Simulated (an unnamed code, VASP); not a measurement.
**Cross-check of BN between VASP and the unnamed code**

Wanted: the spread between two codes on one cell, functional and k mesh. The cell is taken from a series of runs on this material, whose earlier steps may have relaxed, scaled, displaced or heated it; both programs get it as it stands.

Main program and level: unnamed code; plane waves, with VASP 6.6.1 beside it; PBE with D3(BJ).

## (1) Set-up

The structure is cubic, space group F-43m (No. 216). Conventional cell: a = 3.607 Å, b = 3.607 Å, c = 3.607 Å, α = 90.00°, β = 90.00°, γ = 90.00°. Nearest to B lie 4 N at 1.56 Å. Nearest to N lie 4 B at 1.56 Å. Farther neighbours and most contacts between anions are not listed.

## (2) the unnamed code: zone-centre phonons, PBE with D3(BJ)

The unnamed code runs on its default PAW (the set named soft_2) files.

Second derivatives magnify differences that forces hide, and they need a tight electronic threshold.

Input file input.yaml:

```yaml
crystal:
  lattice:
    - [0.0, 1.8032643345, 1.8032643345]
    - [1.8032643345, 0.0, 1.8032643345]
    - [1.8032643345, 1.8032643345, 0.0]
  atoms:
    - { symbol: B, position: [0.0, 0.0, 0.0] }
    - { symbol: "N", position: [0.75, 0.75, 0.75] }
kpoints:
  mp_grid: { grid: [12, 12, 12] }
hamiltonian:
  xc: pbe
  dispersion: d3bj
scf:
  occupations: { method: fixed }
output:
  eigenvalues: true
phonons:
  method: dfpt
  dielectric: true
  rigid_motions: translations
  raman: true
  qmesh: [4, 4, 4]
  temperatures: { t_max: 1000, t_step: 50 }
  qpath:
    path:
      - [[0.0, 0.0, 0.0], [-0.5, -0.5, 0.0], [-0.375, -0.375, 0.25]]
      - [[-0.375, 0.0, 0.375], [0.0, 0.0, 0.0], [0.0, 0.0, 0.5], [-0.5, -0.25, 0.25], [-0.5, -0.5, 0.0]]
    npoints: 10
```

Run with:

```
$ dft run input.yaml --threads 4 --pin off --max-ram 7168MiB --backend cpu --events-out ev --progress --plain --runs-dir out
```

Numbers of over 12 decimals in the logs are rounded to 6 here.

What it wrote:

```text
Warning: phonons: the dynamical matrix that this run interpolates holds no multipole term above the dipole-dipole one, and a site of this crystal is no centre of inversion, so its interpolated transverse optical and acoustic branches and sound speeds can stay off near Gamma, and the density of states and the thermodynamics with them. What a run solves at a wave vector of phonons.qpoints, Gamma apart, where the deck admits one, is free of this, and under fd what a larger phonons.supercell samples
Engine: dft, x86_64-unknown-linux-gnu
Pseudopotentials: kind: paw
Pseudopotential: B, paw, valence charge 3, recommended cutoff 420 eV (normal), B.paw
Pseudopotential: N, paw, valence charge 5, recommended cutoff 420 eV (normal), N.paw
Functional definition: PBE
  parameter kappa = 0.804
  parameter beta = 0.066725
  exchange = pbe_x(kappa = kappa, mu = beta*pi^2/3)
  correlation = pbe_c(beta = beta)
Crystal: 2 atoms, lattice volume = 11.728 Å³
Basis set: ecut = 420 eV, 259 PW (Γ), exchange–correlation on 36×36×36 points (8 copies of the dense FFT grid, shifted against one another)
Bands: 8, of which v1, the nominal top of the filled ones, is band 4 counted from 1 (3 counted from 0)
Symmetry: 24 space group operations
k-points: 280 of 1728 (irreducible under 4 space group operations, time reversal used)
Non-local potential: B, projectors of the file, l = 0: 2, l = 1: 2, l = 2: 1
Non-local potential: N, projectors of the file, l = 0: 2, l = 1: 2, l = 2: 1
PAW form: soft (Blöchl's): semilocal exchange-correlation on the pseudo side does not see the compensation charge
PAW one-centre angular grid: B, 110 points (default); XC on 64 Gauss nodes
PAW one-centre angular grid: N, 110 points (default); XC on 64 Gauss nodes
Initial density: superposition of atomic densities (neutral atoms: chi_scale 0, normalization atom), corrected by the library's trained network
Initial wavefunctions: pseudopotential atomic-orbital guess
Functional: x = pbe(κ = 0.804, μ = 0.219515), c = pbe(β = 0.066725)
SCF iter   1: F=—  HF=-542.693937 eV  |F-HF|=—  |Δ(HF+E_count)|=         —  Δρ=1.52e-3  dr2=1.24e-4  ethr=1.77e-3  ⟨swp⟩=3.9  Hψ=12705  notcnv=0  defer=446
preconditioner: auto → none  [insulator: Δε(μ)=4.480 eV  Ē_g=20.113 eV  n_scr=0 (ndim 8)  ℏωp=30.7 eV  f_vac=0.000  ε∞_Penn≈3.3]
SCF iter   2: F=—  HF=-542.694082 eV  |F-HF|=—  |Δ(HF+E_count)|=   1.45e-4  Δρ=8.15e-4  dr2=2.15e-5  ethr=1.55e-6  ⟨swp⟩=2.0  Hψ=6110  notcnv=0  defer=501
SCF iter   3: F=—  HF=-542.694135 eV  |F-HF|=—  |Δ(HF+E_count)|=   5.35e-5  Δρ=3.26e-4  dr2=5.34e-6  ethr=2.69e-7  ⟨swp⟩=2.5  Hψ=3461  notcnv=0  defer=266
SCF iter   4: F=—  HF=-542.694147 eV  |F-HF|=—  |Δ(HF+E_count)|=   1.21e-5  Δρ=2.29e-5  dr2=1.59e-8  ethr=6.67e-8  ⟨swp⟩=2.2  Hψ=3239  notcnv=0
SCF iter   5: F=—  HF=-542.694147 eV  |F-HF|=—  |Δ(HF+E_count)|=   6.48e-7  Δρ=7.70e-6  dr2=1.68e-9  ethr=1.99e-10  ⟨swp⟩=2.5  Hψ=3163  notcnv=0
SCF iter   6: F=-542.694147 eV  HF=-542.694147 eV  |F-HF|=8.07e-12  |Δ(HF+E_count)|=   4.94e-9  Δρ=7.76e-7  dr2=2.40e-11  ethr=1.25e-12  ⟨swp⟩=5.1  Hψ=13040  notcnv=0
SCF 1 converged in 6 iterations: F = -542.694147 eV  dr2 = 2.40e-11
  greatest PAW one-centre occupation: 0.788 electrons in one spin orbital (limit 2), on the N atom at site 1 (counted from 0), in its partial waves of l = 0
NSCF: frozen V_eff on 1 k-points
DFPT response loops at Γ: preconditioner auto → none (the input reference at scf.mixing.eps_inf says where Resta's filter doesn't serve); β = 0.50; Broyden in place of MSR1
── the response to a field inside a basis, on 12×12×12 k-points: an SCF that follows is theirs, and a resumed run solves both again ──
Bands: 5, of which v1, the nominal top of the filled ones, is band 4 counted from 1 (3 counted from 0)
k-points: 182
Initial density: handed on by an earlier stage of this run
Initial wavefunctions: pseudopotential atomic-orbital guess (no wavefunctions were taken with the density)
Eigensolver: Dense (182 Hₖ)
SCF iter   1: F=—  HF=-542.698860 eV  |F-HF|=—  |Δ(HF+E_count)|=         —  Δρ=7.65e-4  dr2=8.60e-6  ethr=1.00e-1
preconditioner: auto → none  [insulator: Δε(μ)=4.672 eV  Ē_g=16.483 eV  n_scr=0 (ndim 8)  ℏωp=30.7 eV  f_vac=0.000  ε∞_Penn≈4.5]
SCF iter   2: F=—  HF=-542.698873 eV  |F-HF|=—  |Δ(HF+E_count)|=   1.30e-5  Δρ=3.73e-4  dr2=2.09e-6  ethr=1.08e-7
SCF iter   3: F=—  HF=-542.698879 eV  |F-HF|=—  |Δ(HF+E_count)|=   5.08e-6  Δρ=1.07e-4  dr2=6.23e-7  ethr=2.61e-8
SCF iter   4: F=—  HF=-542.698879 eV  |F-HF|=—  |Δ(HF+E_count)|=   6.73e-9  Δρ=1.21e-5  dr2=5.16e-9  ethr=7.79e-9
SCF iter   5: F=-542.698879 eV  HF=-542.698879 eV  |F-HF|=2.55e-11  |Δ(HF+E_count)|=   2.87e-9  Δρ=9.82e-7  dr2=3.40e-11  ethr=6.45e-11
SCF 1 converged in 5 iterations: F = -542.698879 eV  dr2 = 3.40e-11
  greatest PAW one-centre occupation: 0.787 electrons in one spin orbital (limit 2), on the N atom at site 1 (counted from 0), in its partial waves of l = 0
DFPT response loops at Γ: mixed as the last ones told, above
DFPT response loops at Γ: mixed as the last ones told, above
DFPT response loops at Γ: mixed as the last ones told, above
NSCF: frozen V_eff on 72 k-points
NSCF: frozen V_eff on 1872 k-points
DFPT response loops at q = (0, 0, 0.25) (fractional): mixed as the last ones told, above
NSCF: frozen V_eff on 952 k-points
[...]
k-point 2: bands = ["-8.3446", "8.2685", "10.6693", "10.6693", "20.6982", "21.0741", "21.0741", "23.6177"]
  k-point 279: bands = ["-3.0745", "3.6764", "4.2769", "4.7415", "20.9291", "24.6737", "25.8479", "26.0612"]
--- Phonons (Γ-DFPT): 2 representative perturbations + reference, on 280 of 1728 k-points (Σ response iterations 6) ---
  k mesh reduced under 4 symmetry operations, with k and −k counted as one. Each operation leaves every solved perturbation unchanged. A smaller set is not considered because the run solves the response to a homogeneous field
  ASR residual: 2.334e-4 → 0.000e0 eV/Å²; symmetrization residual: 9.719e-7 eV/Å²
  pairwise dispersion correction: d3bj (s6 = 1.0, s8 = 0.7875, a1 = 0.4289, a2_bohr = 4.4407), with the weights of each atom's references fixed at the reference crystal's, and the forces and stress that the weights' published response gives there kept as a pressure on the atom's counted neighbours (hamiltonian.dispersion)
  ASR residual per site (eV/Å²): 3.50e-5 2.33e-4
  Γ frequencies (cm⁻¹): 0.00 0.00 0.00 1045.92 1045.92 1045.92
  ε∞ (high-frequency dielectric tensor):
        4.598848     0.000000     0.000000
       -0.000000     4.598848    -0.000000
        0.000000     0.000000     4.598848
  ε⁰ (static dielectric tensor: ions relaxed, cell fixed):
        6.885353     0.000000     0.000000
       -0.000000     6.885353    -0.000000
        0.000000    -0.000000     6.885353
  ε⁰ − ε∞ (ionic part):
        2.286505     0.000000     0.000000
        0.000000     2.286505    -0.000000
        0.000000    -0.000000     2.286505
  softest optical mode at Γ: 1045.92 cm⁻¹; the repairs (sum rule, projections) moved no ω² at Γ by more than (2.16 cm⁻¹)²
  Born effective charges Z* (e; rows j = field, columns β = displacement):
    site 0:
         1.90717   -0.00000    0.00000
         0.00000    1.90717    0.00000
         0.00000   -0.00000    1.90717
    site 1:
        -1.90717    0.00000   -0.00000
        -0.00000   -1.90717   -0.00000
        -0.00000    0.00000   -1.90717
  Z* charge neutrality: 6.951e-6 e pre-enforcement
  k-mesh period / interband length: 30.6 Å / 1.29 Å = 23.66 at k = (0.0000, 0.0000, 0.0000), direct gap 8.865 eV — 14 or more, which is no proof of convergence
  Raman tensors (in the event stream and the table raman_tensors.tsv): an entry may err by 1.1e-3 Å², one of the second-order susceptibility by 4.2e-3 pm/V (basis, points and sum rule); their sum over the sites missed zero by 3.352e-6 Å² ahead of its enforcement
  optical modes at Γ without the LO–TO term, one row a degenerate level:
      ω (cm⁻¹)  modes    IR ((D/Å)²/amu)  static Raman (Å⁴/amu)  depolarisation
       1045.92      3            41.2613                21.7301           0.750
  optical modes at Γ + LO–TO along q̂ = [1.0000, 0.0000, 0.0000]:
      ω (cm⁻¹)  modes    IR ((D/Å)²/amu)  static Raman (Å⁴/amu)  depolarisation
       1045.92      2            27.5075                14.4868           0.750
       1279.79      1            13.7538                15.1361           0.750
  optical modes at Γ + LO–TO along q̂ = [0.0000, 1.0000, 0.0000]:
      ω (cm⁻¹)  modes    IR ((D/Å)²/amu)  static Raman (Å⁴/amu)  depolarisation
       1045.92      2            27.5075                14.4868           0.750
       1279.79      1            13.7538                15.1361           0.750
  optical modes at Γ + LO–TO along q̂ = [0.0000, 0.0000, 1.0000]:
      ω (cm⁻¹)  modes    IR ((D/Å)²/amu)  static Raman (Å⁴/amu)  depolarisation
       1045.92      2            27.5075                14.4868           0.750
       1279.79      1            13.7538                15.1361           0.750
--- Phonons (arbitrary-q DFPT): 8 irreducible q on the 4×4×4 mesh ---
  q = [0.0000, 0.0000, 0.0000] (star 1, of the zone-centre solve; hermiticity 7.92e-8, symmetrization 2.41e-15): 0.00 0.00 0.00 1045.92 1045.92 1045.92
  q = [0.0000, 0.0000, 0.2500] (star 8, 2 solved perturbations on 936 of 1728 k-point pairs; hermiticity 4.16e-8, symmetrization 8.48e-15): 351.52 351.52 630.32 1014.46 1014.46 1242.98
  q = [0.0000, 0.0000, -0.5000] (star 4, 2 solved perturbations on 476 of 1728 k-point pairs; hermiticity 2.54e-8, symmetrization 9.42e-15): 484.34 484.34 974.41 986.88 986.88 1133.73
  q = [0.0000, 0.2500, 0.2500] (star 6, 4 solved perturbations in 1608 linear systems a pass and spin channel, the states on 510 of 1728 k-point pairs; hermiticity 3.55e-8, symmetrization 8.38e-15): 471.92 471.92 650.06 995.08 995.08 1255.06
  q = [0.0000, 0.2500, -0.5000] (star 24, 4 solved perturbations in 5328 linear systems a pass and spin channel, the states on 1728 of 1728 k-point pairs; hermiticity 1.61e-8, symmetrization 2.02e-15): 602.25 718.47 882.87 948.90 990.53 1124.34
  q = [0.0000, 0.2500, -0.2500] (star 12, 4 solved perturbations in 2892 linear systems a pass and spin channel, the states on 936 of 1728 k-point pairs; hermiticity 2.47e-8, symmetrization 3.53e-15): 529.29 689.84 786.44 963.67 1023.30 1140.82
  q = [0.0000, -0.5000, -0.5000] (star 3, 4 solved perturbations in 886 linear systems a pass and spin channel, the states on 280 of 1728 k-point pairs; hermiticity 1.92e-8, symmetrization 2.96e-15): 697.75 697.75 908.36 908.36 1012.20 1153.11
  q = [0.2500, -0.5000, -0.2500] (star 6, 4 solved perturbations in 1544 linear systems a pass and spin channel, the states on 510 of 1728 k-point pairs; hermiticity 4.95e-9, symmetrization 5.62e-15): 777.88 807.72 875.90 969.84 976.90 1007.39
  sum rule: each row above includes the acoustic sum rule's correction from the zone centre's row sums; it moved no ω² by more than (2.13 cm⁻¹)²
  mesh force constants: q→R imaginary residual 1.98e-18; ASR residual 2.334e-4 → 0.000e0 eV/Å²; symmetrization residual 2.842e-14 eV/Å²
  interpolated dispersion: 63 rows × 6 modes
  density of states and harmonic sums: on the 32×32×32 q-mesh, interpolated from the force constants of a 4×4×4 supercell (with the dipole–dipole term)
  largest difference from the sums on the solved wave vectors: F 5.32e-3 eV, S 9.47e-6 and C_V 3.93e-6 eV/K
  zero-point energy: 0.316313 eV/cell   skipped modes (ω ≤ 0): 3   left out of the sums: 1.53e-5 of the cell's modes: C_V's classical limit lies that fraction below 3 k_B per atom; for a crystal, a wire or a layer, F and S can be off by more, and a phonons.interpolated_qmesh denser along its periods is the remedy for the sampling
[key lines of the parts left out:]
SCF converged after 6 iterations
Free energy (F): -542.694147 eV
Fermi energy:    11.293131 eV
```

Run time: 85 s. Hardware: 4 threads of Intel Xeon 6975P-C (Granite Rapids), shared host.

Reading the cycles: dr2 is the Hartree energy of the density residual (eV), the measure of convergence; HF is the Harris–Foulkes estimate of the energy, which meets the free energy F at convergence.

(Part 1 of 2 ends here.)

[Lines on the potential files, build, host, timing and source positions are cut from VASP's logs without a mark.]

[Logs are printed without paths, hosts, clocks, repeated set-up lines and the standing remarks that a program may print on its own settings, such as how far it seeks lower states.]

[Hosts, paths, dates, database ids (printed as entryN), source tags and the programs' standing remarks are cut or masked in the printed files.]

[VASP runs that did not converge can be left out without a line of their own.]
